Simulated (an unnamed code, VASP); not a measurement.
# GaN: VASP beside the unnamed code, part 2 of 2

Wanted: the spread between two codes on one cell, functional and k mesh. The cell is taken from a series of runs on this material, whose earlier steps may have relaxed, scaled, displaced or heated it; both programs get it as it stands.

VASP 6.6.1 and the unnamed code.

So far: Set-up; VASP: zone-centre phonons, PBE.

### Step 3. The unnamed code: zone-centre phonons, PBE

Level of this step: the unnamed code beside VASP: Kohn-Sham DFT, plane waves, PBE (unnamed code).

The unnamed code runs on its PAW soft_1 files.

The same cell, functional and mesh now go to the unnamed code, which takes its cutoff from its data sets.

Input file input.yaml:

```yaml
crystal:
  lattice:
    - [0.0104590829, 2.2866991757, 2.2616871258]
    - [2.2866991757, 0.0104590829, 2.2616871258]
    - [2.2971582586, 2.2971582586, 0.0]
  atoms:
    - { symbol: "N", position: [0.2493779355, 0.2493779355, 0.2506220645] }
    - { symbol: Ga, position: [0.0006220645, 0.0006220645, -0.0006220645] }
kpoints:
  mp_grid: { grid: [16, 16, 16] }
hamiltonian:
  xc: pbe
  pseudopotentials: { kind: paw, paw: { folder: soft_1 } }
scf:
  occupations: { method: fixed }
output:
  eigenvalues: true
phonons:
  method: dfpt
```

Started as:

```sh
> dft run input.yaml --threads 4 --pin off --max-ram 10240MiB --backend cpu --events-out ev --progress --plain --runs-dir out
```

Numbers of over 12 decimals in the logs are rounded to 6 here.

The log of the run:

```text
zone centre: on kpoints.mp_grid the ground state, and the responses unless they are solved on pairs of k-points, stand on 1098 of the mesh's 4096 k-points, reduced under 2 symmetry operations, with k and −k counted as one. Each operation leaves every solved displacement unchanged or reverses it
Engine: dft, x86_64-unknown-linux-gnu
Pseudopotentials: kind: paw
Pseudopotential: N, paw, valence charge 5, recommended cutoff 420 eV (normal), soft_1/N.paw
Pseudopotential: Ga, paw, valence charge 13, recommended cutoff 420 eV (normal), soft_1/Ga.paw
Functional definition: PBE
  parameter kappa = 0.804
  parameter beta = 0.066725
  exchange = pbe_x(kappa = kappa, mu = beta*pi^2/3)
  correlation = pbe_c(beta = beta)
Crystal: 2 atoms, lattice volume = 23.652 Å³
Basis set: ecut = 420 eV, 459 PW (Γ), exchange–correlation on 48×48×48 points (8 copies of the dense FFT grid, shifted against one another)
Bands: 13, of which v1, the nominal top of the filled ones, is band 9 counted from 1 (8 counted from 0)
Symmetry: 4 space group operations
k-points: 1098 of 4096 (irreducible under 2 space group operations, time reversal used)
Non-local potential: N, projectors of the file, l = 0: 2, l = 1: 2, l = 2: 1
Non-local potential: Ga, projectors of the file, l = 0: 2, l = 1: 2, l = 2: 3, l = 3: 1
PAW form: soft (Blöchl's): semilocal exchange-correlation on the pseudo side does not see the compensation charge
PAW one-centre angular grid: N, 110 points (default); XC on 64 Gauss nodes
PAW one-centre angular grid: Ga, 590 points (default); XC on 64 Gauss nodes
Initial density: superposition of atomic densities (chi_scale 0.1, normalization cell, long waves kept (reshape's long-wave potential 0.00 eV rms))
Initial wavefunctions: pseudopotential atomic-orbital guess
Functional: x = pbe(κ = 0.804, μ = 0.219515), c = pbe(β = 0.066725)
SCF iter   1: F=—  HF=-4168.546226 eV  |F-HF|=—  |Δ(HF+E_count)|=         —  Δρ=1.08e-1  dr2=2.38e0  ethr=3.10e-3  ⟨swp⟩=4.0  Hψ=63032  notcnv=0  defer=1931
preconditioner: auto → none  [insulator: Δε(μ)=2.292 eV  Ē_g=18.860 eV  n_scr=8 (ndim 8)  ℏωp=32.4 eV  f_vac=0.000  ε∞_Penn≈4.0]
SCF iter   2: F=—  HF=-4168.043902 eV  |F-HF|=—  |Δ(HF+E_count)|=   5.02e-1  Δρ=6.06e-2  dr2=5.47e-1  ethr=3.10e-3  ⟨swp⟩=2.1  Hψ=35560  notcnv=0  defer=316
SCF iter   3: F=—  HF=-4167.917685 eV  |F-HF|=—  |Δ(HF+E_count)|=   1.26e-1  Δρ=2.00e-2  dr2=4.80e-2  ethr=3.04e-3  ⟨swp⟩=2.0  Hψ=19925  notcnv=0  defer=2193
SCF iter   4: F=—  HF=-4167.914036 eV  |F-HF|=—  |Δ(HF+E_count)|=   3.65e-3  Δρ=8.08e-3  dr2=6.90e-3  ethr=2.66e-4  ⟨swp⟩=2.0  Hψ=28886  notcnv=0  defer=2195
SCF iter   5: F=—  HF=-4167.911085 eV  |F-HF|=—  |Δ(HF+E_count)|=   2.95e-3  Δρ=8.76e-4  dr2=8.24e-5  ethr=3.83e-5  ⟨swp⟩=2.0  Hψ=25849  notcnv=0  defer=2196
SCF iter   6: F=—  HF=-4167.911117 eV  |F-HF|=—  |Δ(HF+E_count)|=   3.24e-5  Δρ=2.45e-4  dr2=7.63e-6  ethr=4.58e-7  ⟨swp⟩=2.0  Hψ=26218  notcnv=0  defer=2196
SCF iter   7: F=—  HF=-4167.911116 eV  |F-HF|=—  |Δ(HF+E_count)|=   1.48e-6  Δρ=2.67e-5  dr2=8.37e-8  ethr=4.24e-8  ⟨swp⟩=2.1  Hψ=22850  notcnv=0
SCF iter   8: F=—  HF=-4167.911116 eV  |F-HF|=—  |Δ(HF+E_count)|=   1.44e-7  Δρ=1.14e-6  dr2=2.33e-10  ethr=4.65e-10  ⟨swp⟩=2.0  Hψ=24154  notcnv=0
SCF iter   9: F=-4167.911116 eV  HF=-4167.911116 eV  |F-HF|=5.46e-12  |Δ(HF+E_count)|=  7.28e-12  Δρ=2.14e-7  dr2=9.18e-12  ethr=1.00e-12  ⟨swp⟩=5.9  Hψ=70837  notcnv=0
SCF 1 converged in 9 iterations: F = -4167.911116 eV  dr2 = 9.18e-12
  greatest PAW one-centre occupation: 0.995 electrons in one spin orbital (limit 2), on the Ga atom at site 1 (counted from 0), in its partial waves of l = 2
DFPT response loops at Γ: preconditioner auto → none (the input reference at scf.mixing.eps_inf says where Resta's filter doesn't serve); β = 0.50; Broyden in place of MSR1
SCF converged after 9 iterations
Free energy (F): -4167.911116 eV
Harris-Foulkes:  -4167.911116 eV  (|F-HF|=5.46e-12)
Internal energy: -4167.911116 eV  (E = F + TS)
E sigma→0 (E₀):  -4167.911116 eV
Fermi energy:    9.180288 eV
--- Per-component energies (eV) ---
  E_band       = -13.690858
  E_kinetic    = 239.496086
  E_local      = -1440.081488  (includes V_loc(G=0)·N_el)
  E_nonlocal   = -54.849409
  E_hartree    = 903.932993
  E_xc         = -121.889862
  E_vxc        = -130.362922  (∫ρ·V_xc dr)
  E_paw        = -2124.355958  (= ΣΔE_a)
  E_vpaw       = -435.759902  (= ΣTr[D̂ρ^β])
  E_aug_tail   = 0.000780  (compensation charges beyond the density's cutoff)
  E_ewald      = -1570.164257
  E_smearing   = -0.000000  (= −TS)
  E_closure    = 0.000000  (closes the sum)
  Σ components = -4167.911116   (vs F -4167.911116, Δ=0.00e0)
--- Band table (eV; the first three rows and the last of 1098) ---
  k-point 0: bands = [... 5 lower, -4.0258, 9.1053, 9.1590, 9.1803, 10.6547, 19.1734, 19.2423, 19.3692]
  k-point 1: bands = [... 5 lower, -4.0262, 8.5888, 9.1173, 9.1176, 11.1050, 18.9815, 19.2912, 19.4299]
  k-point 2: bands = [... 5 lower, -4.0265, 7.5899, 9.0019, 9.0069, 11.8376, 18.5084, 19.4645, 19.5757]
  k-point 1097: bands = [... 5 lower, -2.2876, 3.2374, 6.4470, 6.5680, 12.4452, 15.5103, 20.7200, 22.6911]
--- Phonons (Γ-DFPT): 4 representative perturbations + reference, on 1098 of 4096 k-points (Σ response iterations 12) ---
  k mesh reduced under 2 symmetry operations, with k and −k counted as one. Each operation leaves every solved displacement unchanged or reverses it
  ASR residual: 1.007e-4 → 0.000e0 eV/Å²; symmetrization residual: 7.745e-7 eV/Å²
  ASR residual per site (eV/Å²): 1.01e-4 3.92e-6
  Γ frequencies (cm⁻¹): 0.00 0.00 0.00 509.28 510.18 516.31
  non-analytic LO–TO correction: not included (Born effective charges unavailable; polar crystals: no LO–TO splitting at Γ)
```

Elapsed: 25 s, on 4 threads of Intel Xeon Platinum 8375C at 2.90GHz (Ice Lake), shared host; peak memory 1.3 GiB.

### Step 4. Side by side

Known differences besides the potentials themselves: fixed occupations in the unnamed code, narrow Gaussian smearing in VASP; the cutoff is 420 eV in the unnamed code and 600 eV in VASP. Total energies have different zeros and are not compared.

The two programs side by side:

| quantity | unnamed code | VASP | difference |
| --- | --- | --- | --- |
| optical mode 1 (cm⁻¹) | 509.3 | 506.2 | +0.60 % |
| optical mode 2 (cm⁻¹) | 510.2 | 507.3 | +0.57 % |
| optical mode 3 (cm⁻¹) | 516.3 | 513.4 | +0.57 % |

Modes are paired by rising frequency, not by their patterns, so a pair may set unlike modes beside each other; they are those without the splitting of longitudinal modes.

### Step 5. Summary of results

```json
{
  "r.m.s. difference of the optical zone-centre modes, each program's sorted by frequency (zone-centre phonons, PBE)": "3.0 cm⁻¹",
  "difference in optical mode 1 (zone-centre phonons, PBE)": "+0.6 %"
}
```

What this shows: The r.m.s. difference of the optical zone-centre modes, each program's sorted by frequency is 3.0 cm⁻¹ (zone-centre phonons, PBE). Among the rows given in per cent, the largest difference of the zone-centre phonons, PBE pair is in optical mode 1, +0.6 %. How closely two codes agree says nothing of how well the functional describes the real material.

[Lines on the potential files, build, host, timing and source positions are cut from VASP's logs without a mark.]

[Logs are printed without paths, hosts, clocks, repeated set-up lines and the standing remarks that a program may print on its own settings, such as how far it seeks lower states.]

[Hosts, paths, dates, database ids (printed as entryN), source tags and the programs' standing remarks are cut or masked in the printed files.]

[VASP runs that did not converge can be left out without a line of their own.]
